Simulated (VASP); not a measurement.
# Li23V8O32 (a cell with a defect) in VASP: single point with HSE06

Aim: the single point of Li23V8O32 (a cell with a defect) with HSE06.

Program: VASP 6.6.1. These are calculated values, not measurements. Logs are shortened: lines on timing, memory, paths and dates and some standing lists are left out, and cuts for length are marked.

## (1) The cell of the first run

The cell holds a defect, 63 atoms: a = 9.648 Å, b = 9.648 Å, c = 9.648 Å, α = 98.69°, β = 111.68°, γ = 118.66°.

## (2) Single point, HSE06

Contents of POSCAR:

```
Li23V8O32
1.0
   -6.2860123000      5.4179605200      4.9216578100
    6.2860123000     -5.4179605200      4.9216578100
    6.2860123000      5.4179605200     -4.9216578100
Li V O
23 8 32
Direct
    0.3364794200      0.1281230500      0.4572101400
    0.3375425400      0.6291875600      0.9532361500
    0.8390257300      0.1291147800      0.9614263500
    0.8419620100      0.6288004800      0.4589405000
    0.4330529200      0.3842652500      0.2833886900
    0.4209227000      0.8779695900      0.7905959400
    0.9141094600      0.3774904000      0.7924128100
    0.9215740800      0.8853435200      0.2951675400
    0.4211939700      0.1261822500      0.0386081600
    0.9247626700      0.1370908200      0.5412804400
    0.9254946300      0.6353075400      0.0428588400
    0.3406352400      0.3786192800      0.7186785000
    0.3385389500      0.8851761300      0.2105282500
    0.8423670700      0.3794569000      0.2130643500
    0.8325178900      0.8793702500      0.7079715100
    0.3105991800      0.4623285000      0.4452948200
    0.0862516200      0.7561896400      0.8368200500
    0.5887911200      0.2544671400      0.8330628300
    0.5894000100      0.7604938700      0.3346099400
    0.1691282200      0.2543256300      0.9159795700
    0.1735634600      0.7531936700      0.4150701700
    0.6673593300      0.2526549100      0.4161366600
    0.6752151000      0.7593529800      0.9161055800
    0.0907490400      0.0083301200      0.0895028100
    0.0807404500      0.5010994100      0.5902738900
    0.5828384900     -0.0003674300      0.5853068000
    0.5893699400      0.5022363300      0.0845436400
    0.1641340700     -0.0012663700      0.6658450700
    0.1653293000      0.5032111700      0.1558713800
    0.6603394600     -0.0033161600      0.1653057200
    0.6666702200      0.5001153900      0.6663004800
    0.2323100800      0.1783818800      0.2738165100
    0.2103525300      0.6722015000      0.7753497300
    0.7126911900      0.1665064600      0.7746240900
    0.7152499900      0.6650389000      0.2735713700
    0.4139876000      0.3245763400      0.0784439800
    0.4105607200      0.8302826900      0.5854530900
    0.9038756000      0.3285638200      0.5886642500
    0.9197037500      0.8350615000      0.0937907400
    0.2098417000      0.4375239300      0.5708108500
    0.2145918000      0.9451848700      0.0461234300
    0.7200419200      0.4457614100      0.0480658500
    0.7161902600      0.9459070300      0.5490683100
    0.1424571500      0.4420099500      0.9672040700
    0.1434953000      0.9416118900      0.4782824100
    0.6471636200      0.4448628600      0.4780603400
    0.6457452800      0.9420322000      0.9792067200
    0.1448746700      0.1659319400      0.7053823400
    0.1491733300      0.6731802300      0.1997541500
    0.6448079800      0.1680729500      0.2041848200
    0.6475589200      0.6648833100      0.7041048500
    0.3694615300      0.0533493300      0.8151995800
    0.3690032200      0.5487121600      0.3010734600
    0.8506333400      0.0368746700      0.3171996900
    0.8702951300      0.5543023400      0.8191535900
    0.4868271500      0.0551717200      0.4344754300
    0.4955247000      0.5599441200      0.9370169100
    0.9894459600      0.0571287000      0.9358229700
    0.9913929600      0.5542588900      0.4342051100
    0.4879581000      0.3261671200      0.6627778900
    0.4789688600      0.8220762400      0.1574287200
    0.9920468600      0.3358959100      0.1564628300
    0.9886807700      0.8257322300      0.6645528600
```

Contents of INCAR.step1:

```
SYSTEM = Li23V8O32
PREC = Accurate
ENCUT = 520
EDIFF = 1E-5
ISMEAR = 0
SIGMA = 0.01
LREAL = Auto
LASPH = .TRUE.
NELM = 100
ALGO = Normal
ISIF = 2
LWAVE = .TRUE.
LCHARG = .FALSE.
GGA = PE
NELECT = 366.0
NBANDS = 220
LUSENCCL = .FALSE.
```

Contents of INCAR.step2:

```
SYSTEM = Li23V8O32
PREC = Accurate
ENCUT = 520
EDIFF = 1E-6
ISMEAR = 0
SIGMA = 0.01
LREAL = Auto
LASPH = .TRUE.
NELM = 100
ALGO = Normal
ISIF = 2
LWAVE = .FALSE.
LCHARG = .FALSE.
GGA = PE
LHFCALC = .TRUE.
HFSCREEN = 0.2079
PRECFOCK = Fast
ISTART = 1
NELECT = 366.0
NBANDS = 220
LUSENCCL = .FALSE.
```

Contents of KPOINTS:

```
Automatic mesh
0
G
  1 1 1
  0 0 0
```

Potentials or basis: VASP PAW PBE potentials, release 64 (Li_sv, V_sv, O).

Run with:

```bash
$ cat potpaw_PBE.64/Li_sv/POTCAR potpaw_PBE.64/V_sv/POTCAR potpaw_PBE.64/O/POTCAR > POTCAR
$ cp INCAR.step1 INCAR
$ mpirun -np 1 vasp_gam > vasp.out
$ cp INCAR.step2 INCAR
$ mpirun -np 1 vasp_gam > vasp.out
```

OUTCAR:

```text
SYSTEM = Li23V8O32
   PREC = Accurate
   ENCUT = 520
   EDIFF = 1E-6
   ISMEAR = 0
   LREAL = Auto
   LASPH = .TRUE.
   NELM = 100
   ISIF = 2
   GGA = PE
   LHFCALC = .TRUE.
   HFSCREEN = 0.2079
   PRECFOCK = Fast
   ISTART = 1
   NELECT = 366.0

 ion  position               nearest neighbor table
   1  0.336  0.128  0.457-  60 1.94  32 1.95  56 1.95  45 1.98
   2  0.338  0.629  0.953-  61 1.92  33 1.94  44 1.96  57 1.98
   3  0.839  0.129  0.961-  62 1.92  58 1.96  34 1.96  47 1.97
   4  0.842  0.629  0.459-  63 1.94  35 1.95  59 1.96  46 1.97
   5  0.433  0.384  0.283-  36 1.89  46 1.94  32 1.96  53 1.97  16 2.50
   6  0.421  0.878  0.791-  37 1.92  47 1.96  33 1.98  52 1.98
   7  0.914  0.377  0.792-  38 1.90  44 1.93  55 1.95  34 1.95
   8  0.922  0.885  0.295-  54 1.90  39 1.92  45 1.95  35 2.01
   9  0.421  0.126  0.039-  36 1.93  50 1.95  52 1.95  41 1.96
  10  0.925  0.137  0.541-  54 1.92  38 1.96  48 1.98  43 2.01
  11  0.925  0.635  0.043-  49 1.94  55 1.95  39 1.95  42 1.97
  12  0.341  0.379  0.719-  40 1.89  60 1.93  57 1.95  48 1.95
  13  0.339  0.885  0.211-  61 1.92  49 1.93  56 1.95  41 1.95
  14  0.842  0.379  0.213-  62 1.91  59 1.95  50 1.97  42 2.00
  15  0.833  0.879  0.708-  43 1.93  51 1.96  63 1.97  58 1.99
  16  0.311  0.462  0.445-  40 1.79  53 1.85   5 2.50
  17  0.086  0.756  0.837-  33 1.94  41 1.95  63 1.97  55 1.98
  18  0.589  0.254  0.833-  34 1.95  60 1.98  52 1.99  42 1.99
  19  0.589  0.760  0.335-  43 1.97  53 1.98  61 1.99  35 2.03
  20  0.169  0.254  0.916-  48 1.96  58 1.96  44 1.96  36 1.98
  21  0.174  0.753  0.415-  37 1.93  59 1.98  49 1.99  45 2.02
  22  0.667  0.253  0.416-  38 1.93  56 1.96  50 1.97  46 1.98
[... 27 lines left out ...]
  50  0.645  0.168  0.204-  30 1.73   9 1.95  22 1.97  14 1.97
  51  0.648  0.665  0.704-  31 1.69  15 1.96  23 1.97
  52  0.369  0.053  0.815-  28 1.71   9 1.95   6 1.98  18 1.99
  53  0.369  0.549  0.301-  29 1.72  16 1.85   5 1.97  19 1.98
  54  0.851  0.037  0.317-  30 1.68   8 1.90  10 1.92
  55  0.870  0.554  0.819-  31 1.72   7 1.95  11 1.95  17 1.98
  56  0.487  0.055  0.434-  26 1.73  13 1.95   1 1.95  22 1.96
  57  0.496  0.560  0.937-  27 1.71  12 1.95   2 1.98  23 1.98
  58  0.989  0.057  0.936-  24 1.72   3 1.96  20 1.96  15 1.99
  59  0.991  0.554  0.434-  25 1.72  14 1.95   4 1.96  21 1.98
  60  0.488  0.326  0.663-  31 1.72  12 1.93   1 1.94  18 1.98
  61  0.479  0.822  0.157-  30 1.72   2 1.92  13 1.92  19 1.99
  62  0.992  0.336  0.156-  29 1.68  14 1.91   3 1.92
  63  0.989  0.826  0.665-  28 1.71   4 1.94  15 1.97  17 1.97

  LATTYP: Found a body centered orthorhombic cell.
 ALAT       =     9.8433156200
 B/A-ratio  =     1.1008405560
 C/A-ratio  =     1.2772144149

  Lattice vectors:

 A1 = (  -6.2860123000,   5.4179605200,  -4.9216578100)
 A2 = (  -6.2860123000,  -5.4179605200,   4.9216578100)
 A3 = (   6.2860123000,   5.4179605200,   4.9216578100)

[... 243 lines left out ...]
     AMIX     =   0.40;   BMIX     =  1.00
     AMIX_MAG =   1.60;   BMIX_MAG =  1.00
  volume/ion in A,a.u.               =      10.64        71.82
  Fermi-wavevector in a.u.,A,eV,Ry     =   1.337954  2.528366 24.356057  1.790120
  Thomas-Fermi vector in A             =   2.466462
   LORBIT       =      0    0 simple, 1 ext, 2 COOP (PROOUT), +10 PAW based schemes
   GGA     = PE    functional components
   LHFCALC =     T    Hartree Fock is set to
   PRECFOCK=fast      Normal, Fast or Accurate (Low or Medium for compatibility)
   ENCUT4O =  -1.0   cutoff for four orbital integrals eV
   NKREDX  =     1    reduce k-point grid by
   NKREDY  =     1    reduce k-point grid by
   NKREDZ  =     1    reduce k-point grid by
   AEXX    =    0.2500 exact exchange contribution
   HFSCREEN=    0.2079 screening length (either q_TF or 0.3 A-1)
   HFSCREENC=   0.2079 screening length for correlation (either q_TF or 0.3 A-1)
   ENCUTFOCK=  -1.0 apply spherical cutoff to Coloumb kernel
   IVDW    =     0    specifies the selected vdW correction
   LEPSILON=     F    determine dielectric tensor
   LRPA    =     F    only Hartree local field effects (RPA)
 non-spin polarized calculation
 Gauss-broadening in eV      SIGMA  =   0.01
  energy-cutoff  :      520.00
  volume of cell :      670.47
 maximum number of plane-waves:      9019
 NGX is ok and might be reduce to    70
  NGX = 36; NGY = 36; NGZ = 36

 number of electron     365.9999986 magnetization

 Free energy of the ion-electron system (eV)
  ---------------------------------------------------
  ext. energy  EPLUGINS =         0.00000000
  ---------------------------------------------------
  free energy    TOTEN  =      -508.31942782 eV

  energy without entropy =     -508.31942782  energy(sigma->0) =     -508.31942782

 E-fermi :  -0.3691     XC(G=0):  -7.9164

 val. band max:       -0.4394703533   @ k =   0.0000   0.0000   0.0000
 cond. band min:       5.1137690442   @ k =   0.0000   0.0000   0.0000
 fundamental gap:      5.5532393976
 Fermi energy:        -0.3691242868

 k-point     1 :       0.0000    0.0000    0.0000
  band No.  band energies     occupation
      1     -68.4520      2.00000
      2     -68.4205      2.00000
      3     -68.3187      2.00000
      4     -68.2991      2.00000
      5     -68.2557      2.00000
      6     -68.2340      2.00000
[... 187 lines left out ...]
    194       5.3988      0.00000
    195       5.4282      0.00000
 [bands above 195 left out]

------------------------ aborting loop because EDIFF is reached ----------------------------------------

  FORCE on cell =-STRESS in cart. coord.  units (eV):
  Direction    XX          YY          ZZ          XY          YZ          ZX
  --------------------------------------------------------------------------------------
  -------------------------------------------------------------------------------------
  Total        3.6505869      3.1195190      4.9340928     -0.0006148     -1.2029318     -2.5915633
  in kB        8.7235007      7.4544525     11.7905869     -0.0014691     -2.8745451     -6.1928411
  external PRESSURE =       9.3228467 kB  Pullay stress =       0.0000000 kB

 VOLUME and BASIS-vectors are now :
 -----------------------------------------------------------------------------
  energy-cutoff  :      520.00
  volume of cell :      670.47
      direct lattice vectors                 reciprocal lattice vectors
    -6.286012300  5.417960520  4.921657810     0.000000000  0.092285648  0.101591785
     6.286012300 -5.417960520  4.921657810     0.079541683  0.000000000  0.101591785
     6.286012300  5.417960520 -4.921657810     0.079541683  0.092285648  0.000000000

 POSITION                                       TOTAL-FORCE (eV/Angst)
 -----------------------------------------------------------------------------------
      1.56430      3.60601      0.03638         0.002149     -0.015508     -0.001339
      7.82534      3.58447      0.06641        -0.001057     -0.012616     -0.001570
      1.58103      9.05524      0.03304        -0.003742     -0.012335     -0.003612
      1.54497      3.64142      4.97984         0.002173     -0.016222     -0.005645
      1.47470      1.79972      2.62782         0.013755      0.011000     -0.021638
      7.84270      1.80716      2.50166         0.002316      0.015769     -0.003871
[... 55 lines left out ...]
     -3.14105      4.40271      5.76562        -0.006253     -0.014361      0.478979
      3.15309      4.48337      5.65922        -0.007952      0.003292      0.402930
 -----------------------------------------------------------------------------------
    total drift:                               -0.014764      0.034714     -0.003402

  FREE ENERGIE OF THE ION-ELECTRON SYSTEM (eV)
  ---------------------------------------------------
  free  energy   TOTEN  =      -508.3194278163 eV

  energy  without entropy=     -508.3194278163  energy(sigma->0) =     -508.31942782
```

Wall time 12 min (1 × NVIDIA H100 80GB with 1 thread of Intel Xeon Platinum 8481C at 2.70GHz (Sapphire Rapids), shared host); peak memory 1.6 GiB.

Results:

* Free energy: -508.3194 eV
* Largest force: 0.489 eV/Å

Forces in eV/Å, atoms in the order of the input:
```
Li   0.002 -0.016 -0.001
Li  -0.001 -0.013 -0.002
Li  -0.004 -0.012 -0.004
Li   0.002 -0.016 -0.006
Li   0.014  0.011 -0.022
Li   0.002  0.016 -0.004
Li   0.000  0.011 -0.005
Li   0.003  0.010 -0.003
Li   0.001  0.007 -0.004
Li  -0.008  0.011 -0.017
Li  -0.003  0.015 -0.005
Li   0.013 -0.026 -0.006
Li   0.002 -0.009 -0.008
Li   0.002 -0.007  0.000
Li   0.000 -0.014 -0.001
Li   0.015  0.007 -0.006
Li  -0.005  0.021 -0.005
Li  -0.002  0.020 -0.010
Li  -0.003  0.024 -0.016
Li  -0.008 -0.021 -0.010
Li   0.006 -0.021 -0.012
Li  -0.003 -0.020 -0.012
Li   0.005 -0.022 -0.016
V    0.061  0.029  0.014
V   -0.087  0.085  0.005
V   -0.037  0.026 -0.141
V    0.004  0.001 -0.005
V    0.001 -0.009 -0.015
V   -0.004 -0.007 -0.127
V   -0.006  0.129  0.019
V    0.089 -0.045  0.021
O   -0.391 -0.213 -0.180
O   -0.332 -0.177 -0.124
O   -0.308 -0.188 -0.102
O   -0.355 -0.192 -0.122
O    0.028  0.019  0.394
O    0.025 -0.010  0.482
O   -0.008  0.011  0.388
O   -0.010 -0.005  0.384
O    0.335 -0.275 -0.066
O    0.328 -0.174 -0.115
O    0.344 -0.200 -0.133
O    0.321 -0.183 -0.130
O    0.331  0.184 -0.114
O    0.343  0.184 -0.117
O    0.317  0.183 -0.114
O    0.319  0.164 -0.117
O   -0.343  0.191 -0.116
O   -0.326  0.170 -0.121
O   -0.313  0.165 -0.118
O   -0.397  0.243 -0.139
O    0.009 -0.384 -0.117
O    0.036 -0.343 -0.138
O   -0.005 -0.476 -0.113
O   -0.005 -0.377 -0.111
O    0.000  0.363 -0.108
O   -0.014  0.397 -0.136
O    0.009  0.379 -0.108
O    0.026  0.365 -0.132
O   -0.002  0.009  0.381
O    0.002  0.015  0.382
O   -0.006 -0.014  0.479
O   -0.008  0.003  0.403
```

Levels at points of the mesh, in eV from the Fermi level:
| k point | band 180 | band 181 | band 182 | band 183 | band 184 | band 185 | band 186 | band 187 |
| --- | --- | --- | --- | --- | --- | --- | --- | --- |
| (0.00, 0.00, 0.00) | -0.25 | -0.23 | -0.10 | -0.07 | 5.48 | 5.51 | 5.53 | 5.58 |

Caveat: the k points lie up to 0.81 Å⁻¹ apart, too coarse for converged energies, forces and pressures; the cell carries a net charge on a neutralising background, which shifts energy and pressure; the cell is charged against a uniform background, so pressure and absolute levels hang on convention; the cutoff is under 1.25 times the usual one of these potentials, so pressure, stress and relaxed cells hold a basis-set (Pulay) error; the PAW data sets were made with another functional, which shifts forces and pressure a little.
